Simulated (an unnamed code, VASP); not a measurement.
# ReS2 in two plane-wave programs

One calculation is typed for both programs; each brings its own data sets. How far apart do they land? The cell is taken from a series of runs on this material, whose earlier steps may have relaxed, scaled, displaced or heated it; both programs get it as it stands.

Calculated with the unnamed code; plane waves, with VASP 6.6.1 beside it; PBEsol, spin-orbit coupling.

**1. Starting point**

The cell holds 24 atoms: 8 Re and 16 S. Cell: a = 6.286 Å, b = 6.389 Å, c = 12.054 Å, α = 75.5°, β = 89.7°, γ = 61.2°.

**2. VASP: single point, PBEsol, spin-orbit coupling**

A single point takes one fixed geometry, so differences don't come from the geometry; what else differs is listed under the comparison.

Lines of VASP's logs that name or quote its potential files are left out.

INCAR reads:

```
SYSTEM = ReS2
PREC = Accurate
ENCUT = 520
EDIFF = 1E-06
NELM = 200
ISMEAR = 0
SIGMA = 0.01
LREAL = .FALSE.
ALGO = Normal
GGA = PS
LNONCOLLINEAR = .TRUE.
MAGMOM = 0 0 0 0 0 0 0 0 0 0 0 0 0 0 0 0 0 0 0 0 0 0 0 0 0 0 0 0 0 0 0 0 0 0 0 0 0 0 0 0 0 0 0 0 0 0 0 0 0 0 0 0 0 0 0 0 0 0 0 0 0 0 0 0 0 0 0 0 0 0 0 0
NBANDS = 200
GGA_COMPAT = .FALSE.
LASPH = .TRUE.
LSORBIT = .TRUE.
LMAXMIX = 4
LORBIT = 11
LWAVE = .FALSE.
LCHARG = .FALSE.
ISIF = 2
EFERMI = MIDGAP
KPAR = 4
```

POSCAR reads:

```
ReS2
1.0
    6.2863199352     -0.0065822707     -0.0133210011
    3.0812032469      5.5966790683      0.0134937740
    0.0980675933      3.3592089602     11.5757341640
Re S
8 16
Direct
    0.2382892180      0.9638996182      0.7512609566
    0.7382095896      0.4639620037      0.2512683500
    0.2617904104      0.5360379963      0.7487316500
    0.8118137687      0.9352487276      0.7536378741
    0.6882631685      0.5646895459      0.7463550335
    0.7617107820      0.0361003818      0.2487390434
    0.3117368315      0.4353104541      0.2536449665
    0.1881862313      0.0647512724      0.2463621259
    0.8968269527      0.7228465010      0.6148732704
    0.3967520051      0.2229034684      0.1148825143
    0.6463434041      0.2177237833      0.4001229663
    0.8535762501      0.2823366677      0.0998856169
    0.4036337057      0.2170241141      0.6471669393
    0.0964441868      0.2829162002      0.8528249830
    0.5963662943      0.7829758859      0.3528330607
    0.1031730473      0.2771534990      0.3851267296
    0.8616836072      0.2574598854      0.6337442456
    0.6383949369      0.2424773005      0.8662504518
    0.1383163928      0.7425401146      0.3662557544
    0.3536565959      0.7822762167      0.5998770337
    0.1464237499      0.7176633323      0.9001143831
    0.3616050631      0.7575226995      0.1337495482
    0.6032479949      0.7770965316      0.8851174857
    0.9035558132      0.7170837998      0.1471750170
```

KPOINTS reads:

```
Automatic mesh
0
Gamma
4 4 2
0 0 0
```

PAW data sets: Re and S (PBE family, release 64).

Launch:

```bash
> mpirun -np 4 vasp_ncl
```

Numbers of over 12 decimals in the logs are rounded to 6 here.

What it wrote:

```text
[banner, memory and clock lines left out]
running    4 mpi-ranks, on    1 nodes
 distrk:  each k-point on    1 cores,    4 groups
 distr:  one band on    1 cores,    1 groups

 POSCAR found type information on POSCAR ReS
 POSCAR found :  2 types and      24 ions
|                                                                             |
|               ----> ADVICE to this user running VASP <----                  |
|                                                                             |
|     You have a (more or less) 'large supercell' and for larger cells it     |
|     might be more efficient to use real-space projection operators.         |
|     Therefore, try LREAL= Auto in the INCAR file.                           |
|     Mind: For very accurate calculation, you might also keep the            |
|     reciprocal projection scheme (i.e. LREAL=.FALSE.).                      |
|                                                                             |

|                                                                             |
|               ----> ADVICE to this user running VASP <----                  |
|                                                                             |
|     You enforced a specific xc type in the INCAR file but a different       |
|     [... a line on the potential file left out ...]
|     I HOPE YOU KNOW WHAT YOU ARE DOING!                                     |
|                                                                             |

 LDA part: xc-table for (Slater+PW92), standard interpolation
 POSCAR, INCAR and KPOINTS ok, starting setup
 FFT: planning ... GRIDC
 FFT: planning ... GRID_SOFT
 FFT: planning ... GRID
 WAVECAR not read
 entering main loop
       N       E                     dE             d eps       ncg     rms          rms(c)
DAV:   1     0.241156370681E+04    0.24116E+04   -0.48739E+04 11256   0.158E+03
DAV:   2     0.261510349808E+03   -0.21501E+04   -0.19475E+04 14520   0.109E+03
DAV:   3    -0.109601350660E+03   -0.37111E+03   -0.33844E+03 16000   0.615E+02
DAV:   4    -0.189220992540E+03   -0.79620E+02   -0.73742E+02 16000   0.223E+02
DAV:   5    -0.200933673196E+03   -0.11713E+02   -0.11202E+02 16000   0.163E+02    0.128E+02
DAV:   6    -0.194783479599E+03    0.61502E+01   -0.39269E+01 15848   0.776E+01    0.448E+01
DAV:   7    -0.193994405863E+03    0.78907E+00   -0.11203E+01 15384   0.481E+01    0.396E+01
DAV:   8    -0.193838947324E+03    0.15546E+00   -0.23216E+00 15896   0.213E+01    0.577E+00
DAV:   9    -0.193743021196E+03    0.95926E-01   -0.61897E-01 15856   0.927E+00    0.279E+00
DAV:  10    -0.193741721766E+03    0.12994E-02   -0.12651E-01 15592   0.494E+00    0.182E+00
DAV:  11    -0.193737507468E+03    0.42143E-02   -0.25363E-02 15752   0.171E+00    0.108E+00
DAV:  12    -0.193737810136E+03   -0.30267E-03   -0.33219E-03 15616   0.831E-01    0.532E-01
DAV:  13    -0.193737838955E+03   -0.28819E-04   -0.10541E-03 15664   0.318E-01    0.373E-01
DAV:  14    -0.193737884519E+03   -0.45564E-04   -0.34305E-04 15632   0.201E-01    0.190E-01
DAV:  15    -0.193737894907E+03   -0.10387E-04   -0.61293E-05 15624   0.998E-02    0.148E-01
DAV:  16    -0.193737896145E+03   -0.12384E-05   -0.13943E-05 12048   0.363E-02    0.106E-01
DAV:  17    -0.193737898643E+03   -0.24984E-05   -0.68494E-06  9872   0.344E-02    0.677E-02
DAV:  18    -0.193737899064E+03   -0.42038E-06   -0.17542E-06  7656   0.183E-02
   1 F= -.19373790E+03 E0= -.19373790E+03  d E =0.000000E+00  mag=    -0.0000    -0.0000    -0.0000
```

Parts of OUTCAR (step 2):

```text
ion  position               nearest neighbor table
   1  0.238  0.964  0.751-  20 2.33  21 2.34  17 2.36  23 2.39  13 2.42  14 2.44   3 2.67   5 2.76
                             4 2.77
   2  0.738  0.464  0.251-  12 2.33  11 2.34  22 2.36  16 2.39  24 2.42  15 2.44   6 2.67   8 2.76
                             7 2.77
   3  0.262  0.536  0.749-  21 2.33  20 2.34  18 2.36   9 2.39  14 2.42  13 2.44   1 2.67   4 2.76
                             5 2.77
   4  0.812  0.935  0.754-   9 2.31  21 2.34  17 2.36  23 2.39  13 2.43  18 2.48   3 2.76   1 2.77
                             5 2.84
   5  0.688  0.565  0.746-  23 2.31  20 2.34  18 2.36   9 2.39  14 2.43  17 2.48   1 2.76   3 2.77
                             4 2.84
   6  0.762  0.036  0.249-  11 2.33  12 2.34  19 2.36  10 2.39  15 2.42  24 2.44   2 2.67   7 2.76
                             8 2.77
   7  0.312  0.435  0.254-  10 2.31  11 2.34  22 2.36  16 2.39  24 2.43  19 2.48   6 2.76   2 2.77
                             8 2.84
   8  0.188  0.065  0.246-  16 2.31  12 2.34  19 2.36  10 2.39  15 2.43  22 2.48   2 2.76   6 2.77
                             7 2.84
   9  0.897  0.723  0.615-   4 2.31   5 2.39   3 2.39
  10  0.397  0.223  0.115-   7 2.31   8 2.39   6 2.39
  11  0.646  0.218  0.400-   6 2.33   7 2.34   2 2.34
  12  0.854  0.282  0.100-   2 2.33   8 2.34   6 2.34
  13  0.404  0.217  0.647-   1 2.42   4 2.43   3 2.44
  14  0.096  0.283  0.853-   3 2.42   5 2.43   1 2.44
  15  0.596  0.783  0.353-   6 2.42   8 2.43   2 2.44
  16  0.103  0.277  0.385-   8 2.31   7 2.39   2 2.39
  17  0.862  0.257  0.634-   4 2.36   1 2.36   5 2.48
  18  0.638  0.242  0.866-   5 2.36   3 2.36   4 2.48
  19  0.138  0.743  0.366-   8 2.36   6 2.36   7 2.48
  20  0.354  0.782  0.600-   1 2.33   5 2.34   3 2.34
  21  0.146  0.718  0.900-   3 2.33   4 2.34   1 2.34
  22  0.362  0.758  0.134-   7 2.36   2 2.36   8 2.48
  23  0.603  0.777  0.885-   5 2.31   4 2.39   1 2.39
  24  0.904  0.717  0.147-   2 2.42   7 2.43   6 2.44

  LATTYP: Found a triclinic cell.
 ALAT       =     6.3888036536
 B/A-ratio  =     0.9839616047
 C/A-ratio  =     1.8866902177
 COS(alpha) =     0.0058090518
 COS(beta)  =     0.2500858470
 COS(gamma) =     0.4813586497

 Subroutine GETGRP returns: Found  2 space group operations
 (whereof  2 operations were pure point group operations)

The static configuration has the point symmetry S_2 .

 Found     20 irreducible k-points:

   k-points           NKPTS =     20   k-points in BZ     NKDIM =     20   number of bands    NBANDS=    200

   dimension x,y,z NGX =    48 NGY =   48 NGZ =   90
   dimension x,y,z NGXF=    96 NGYF=   96 NGZF=  180

   ENCUT  =  520.0 eV  38.22 Ry    6.18 a.u.  11.69 11.88 22.41*2*pi/ulx,y,z

   NELECT =     152.0000    total number of electrons

 k-points in reciprocal lattice and weights: Automatic mesh
   0.00000000  0.00000000  0.00000000       0.031
   0.25000000  0.00000000 -0.00000000       0.062
   0.50000000  0.00000000 -0.00000000       0.031
  -0.00000000  0.25000000  0.00000000       0.062
   0.25000000  0.25000000  0.00000000       0.062
   0.50000000  0.25000000 -0.00000000       0.062
  -0.25000000  0.25000000  0.00000000       0.062
  -0.00000000  0.50000000  0.00000000       0.031
   0.25000000  0.50000000  0.00000000       0.062
[...]
0.25000000  0.50000000  0.50000000       0.062
   0.50000000  0.50000000  0.50000000       0.031

 average (electrostatic) potential at core
       1 -40.8645       2 -40.8646       3 -40.8646       4 -40.8422       5 -40.8422
       6 -40.8645       7 -40.8422       8 -40.8422       9 -85.6773      10 -85.6773
      11 -85.7642      12 -85.7642      13 -85.0677      14 -85.0676      15 -85.0677
      16 -85.6773      17 -85.4065      18 -85.4065      19 -85.4065      20 -85.7642
      21 -85.7642      22 -85.4065      23 -85.6773      24 -85.0676

 E-fermi :   6.8962

 k-point     1 :       0.0000    0.0000    0.0000
  band No.  band energies     occupation
    ...
    148       5.9132      1.00000
    149       6.0835      1.00000
    150       6.0835      1.00000
    151       6.3807      1.00000
    152       6.3807      1.00000
    153       7.4117      0.00000
    154       7.4117      0.00000
    155       7.6393      0.00000
    156       7.6393      0.00000
    157       8.0500      0.00000
    ...

 k-point     2 :       0.2500    0.0000   -0.0000
  band No.  band energies     occupation
    ...
    148       5.8652      1.00000
    149       6.0910      1.00000
    150       6.0910      1.00000
    151       6.1733      1.00000
[...]
157       7.9947      0.00000
    ...

 k-point     5 :       0.2500    0.2500    0.0000
  band No.  band energies     occupation
    ...
    148       5.9380      1.00000
    149       6.1135      1.00000
    150       6.1135      1.00000
    151       6.1574      1.00000
    152       6.1574      1.00000
    153       7.6469      0.00000
    154       7.6469      0.00000
    155       7.7210      0.00000
    156       7.7210      0.00000
    157       7.8976      0.00000
    ...

  Total       11.4702475     11.2663072     11.8198677     -0.0502677     -0.0113949     -0.0491242
  in kB       45.1440727     44.3414136     46.5200915     -0.1978414     -0.0448475     -0.1933408
  external PRESSURE =      45.3351926 kB  Pullay stress =       0.0000000 kB

  energy-cutoff  :      520.00
  volume of cell :      407.08
      direct lattice vectors                 reciprocal lattice vectors
     6.286319935 -0.006582271 -0.013321001     0.159034865 -0.087613321  0.024077547
     3.081203247  5.596679068  0.013493774     0.000077249  0.178759934 -0.051875720
     0.098067593  3.359208960 11.575734164     0.000182922 -0.000309202  0.086475788

 POSITION                                       TOTAL-FORCE (eV/Angst)
 -----------------------------------------------------------------------------------
      4.54161      7.91671      8.70623        -0.010763      0.017599      0.005833
      6.09482      3.43585      2.90504        -0.010495      0.017348      0.006118
      3.37077      5.51346      8.67086         0.010495     -0.017348     -0.006118
      8.05892      7.76057      8.72572         0.005118      0.009631      0.010194
      6.13976      5.66302      8.63806        -0.004920     -0.009594     -0.010288
      4.92398      1.03259      2.86968         0.010763     -0.017599     -0.005833
      3.32583      3.28629      2.93785         0.004920      0.009594      0.010288
      1.40667      1.18874      2.85019        -0.005118     -0.009631     -0.010194
      7.92528      6.10512      7.11542        -0.005418     -0.034402     -0.099699
      3.19219      1.63082      1.32757        -0.005403     -0.034474     -0.100017
      4.77321      2.55837      4.62605        -0.006131     -0.002290      0.153344
      6.24559      1.91007      1.14869         0.006299      0.002168     -0.153644
      3.26953      3.38593      7.48898         0.003528      0.004870     -0.027598
      1.56164      4.44757      9.87461        -0.003708     -0.004915      0.027884
      6.19606      5.56338      4.08692        -0.003528     -0.004870      0.027598
      1.54031      2.84418      4.46049         0.005418      0.034402      0.099699
      6.27225      3.56413      7.32805         0.001996      0.043688     -0.067061
      4.84523      4.26278     10.02225        -0.002048     -0.043676      0.067116
      3.19334      5.38518      4.24786        -0.001996     -0.043688      0.067061
      4.69238      6.39093      6.94986         0.006131      0.002290     -0.153344
      3.22001      7.03924     10.42722        -0.006299     -0.002168      0.153644
      4.62036      4.68652      1.55365         0.002048      0.043676     -0.067116
      6.27340      7.31848     10.24833         0.005403      0.034474      0.100017
      7.90395      4.50173      1.70130         0.003708      0.004915     -0.027884
 -----------------------------------------------------------------------------------
    total drift:                               -0.000000     -0.000000     -0.000000

  FREE ENERGIE OF THE ION-ELECTRON SYSTEM (eV)
  ---------------------------------------------------
  free  energy   TOTEN  =      -193.7378990638 eV

  energy  without entropy=     -193.7378990638  energy(sigma->0) =     -193.73789906

 Spin-Orbit-Coupling matrix elements
 Ion:    1  E_soc:     -0.5226321
 Ion:    2  E_soc:     -0.5226338
 Ion:    3  E_soc:     -0.5226338
 Ion:    4  E_soc:     -0.5266458
 Ion:    5  E_soc:     -0.5266464
 Ion:    6  E_soc:     -0.5226321
 Ion:    7  E_soc:     -0.5266464
 Ion:    8  E_soc:     -0.5266458
 Ion:    9  E_soc:     -0.0032322
 Ion:   10  E_soc:     -0.0032322
 Ion:   11  E_soc:     -0.0033947
 Ion:   12  E_soc:     -0.0033946
 Ion:   13  E_soc:     -0.0011675
 Ion:   14  E_soc:     -0.0011676
 Ion:   15  E_soc:     -0.0011675
 Ion:   16  E_soc:     -0.0032322
 Ion:   17  E_soc:     -0.0022242
 Ion:   18  E_soc:     -0.0022242
 Ion:   19  E_soc:     -0.0022242
 Ion:   20  E_soc:     -0.0033947
 Ion:   21  E_soc:     -0.0033946
 Ion:   22  E_soc:     -0.0022242
 Ion:   23  E_soc:     -0.0032322
 Ion:   24  E_soc:     -0.0011676

 total charge
# of ion       s       p       d       tot
------------------------------------------
    1        0.564   0.728   4.973   6.265
    2        0.564   0.728   4.973   6.265
    3        0.564   0.728   4.973   6.265
    4        0.557   0.706   4.964   6.226
    5        0.557   0.706   4.964   6.226
    6        0.564   0.728   4.973   6.265
    7        0.557   0.706   4.964   6.226
    8        0.557   0.706   4.964   6.226
    9        1.361   2.312   0.000   3.673
   10        1.361   2.312   0.000   3.673
   11        1.367   2.308   0.000   3.675
   12        1.367   2.308   0.000   3.675
   13        1.343   2.350   0.000   3.693
   14        1.343   2.350   0.000   3.693
   15        1.343   2.350   0.000   3.693
   16        1.361   2.312   0.000   3.673
   17        1.353   2.328   0.000   3.680
   18        1.353   2.328   0.000   3.680
   19        1.353   2.328   0.000   3.680
   20        1.367   2.308   0.000   3.675
   21        1.367   2.308   0.000   3.675
   22        1.353   2.328   0.000   3.680
   23        1.361   2.312   0.000   3.673
   24        1.343   2.350   0.000   3.693
--------------------------------------------------
tot         26.174  42.930  39.747 108.850

 magnetization (x)
# of ion       s       p       d       tot
------------------------------------------
    1        0.000  -0.000   0.000   0.000
    2        0.000  -0.000  -0.000  -0.000
    3        0.000  -0.000  -0.000  -0.000
    4        0.000  -0.000   0.000   0.000
    5       -0.000  -0.000  -0.000  -0.000
    6        0.000  -0.000   0.000   0.000
    7       -0.000  -0.000  -0.000  -0.000
    8        0.000  -0.000   0.000   0.000
    9        0.000  -0.000   0.000  -0.000
   10       -0.000   0.000   0.000   0.000
   11        0.000  -0.000   0.000  -0.000
   12       -0.000   0.000   0.000   0.000
   13        0.000  -0.000   0.000  -0.000
   14       -0.000   0.000   0.000   0.000
   15        0.000  -0.000   0.000  -0.000
   16        0.000  -0.000   0.000  -0.000
   17        0.000  -0.000   0.000  -0.000
   18       -0.000   0.000   0.000   0.000
   19        0.000  -0.000   0.000  -0.000
   20        0.000  -0.000   0.000  -0.000
   21       -0.000   0.000   0.000   0.000
   22       -0.000   0.000   0.000   0.000
   23       -0.000   0.000   0.000   0.000
   24       -0.000   0.000   0.000   0.000
--------------------------------------------------
tot         -0.000   0.000  -0.000  -0.000

 magnetization (y)
# of ion       s       p       d       tot
------------------------------------------
    1        0.000   0.000   0.000   0.000
    2       -0.000  -0.000  -0.000  -0.000
    3       -0.000  -0.000  -0.000  -0.000
    4        0.000   0.000   0.000   0.000
    5        0.000   0.000   0.000   0.000
    6        0.000   0.000   0.000   0.000
    7        0.000   0.000   0.000   0.000
    8        0.000   0.000   0.000   0.000
    9       -0.000   0.000   0.000   0.000
   10        0.000  -0.000   0.000  -0.000
   11       -0.000   0.000   0.000   0.000
   12        0.000  -0.000   0.000  -0.000
   13       -0.000   0.000   0.000  -0.000
   14        0.000  -0.000   0.000  -0.000
   15       -0.000   0.000   0.000  -0.000
   16       -0.000   0.000   0.000   0.000
   17       -0.000  -0.000   0.000  -0.000
   18        0.000  -0.000   0.000  -0.000
   19       -0.000  -0.000   0.000  -0.000
   20       -0.000   0.000   0.000   0.000
   21        0.000  -0.000   0.000  -0.000
   22        0.000  -0.000   0.000  -0.000
   23        0.000  -0.000   0.000  -0.000
   24        0.000  -0.000   0.000  -0.000
--------------------------------------------------
tot          0.000  -0.000   0.000   0.000

 magnetization (z)
# of ion       s       p       d       tot
------------------------------------------
    1       -0.000  -0.000  -0.000  -0.000
    2       -0.000   0.000   0.000   0.000
    3       -0.000   0.000   0.000   0.000
    4       -0.000  -0.000   0.000   0.000
    5       -0.000   0.000   0.000   0.000
    6       -0.000  -0.000  -0.000  -0.000
    7       -0.000   0.000   0.000   0.000
    8       -0.000  -0.000   0.000   0.000
    9        0.000  -0.000   0.000  -0.000
   10       -0.000   0.000   0.000   0.000
   11        0.000  -0.000   0.000  -0.000
   12       -0.000   0.000   0.000   0.000
   13        0.000  -0.000   0.000  -0.000
   14       -0.000   0.000   0.000   0.000
   15        0.000  -0.000   0.000  -0.000
   16        0.000  -0.000   0.000  -0.000
   17        0.000  -0.000   0.000  -0.000
   18       -0.000   0.000   0.000   0.000
   19        0.000  -0.000   0.000  -0.000
   20        0.000  -0.000   0.000  -0.000
   21       -0.000   0.000   0.000   0.000
   22       -0.000   0.000   0.000   0.000
   23       -0.000   0.000   0.000   0.000
   24       -0.000   0.000   0.000   0.000
--------------------------------------------------
tot         -0.000  -0.000   0.000  -0.000

[... 1 further part left out ...]
```

This run has no spin polarisation, so a moment on Re, if there is one, isn't seen.

[end of part 1 of 2]

[Lines on the potential files, build, host, timing and source positions are cut from VASP's logs without a mark.]

[Logs are printed without paths, hosts, clocks, repeated set-up lines and the standing remarks that a program may print on its own settings, such as how far it seeks lower states.]

[Hosts, paths, dates, database ids (printed as entryN), source tags and the programs' standing remarks are cut or masked in the printed files.]

[VASP runs that did not converge can be left out without a line of their own.]
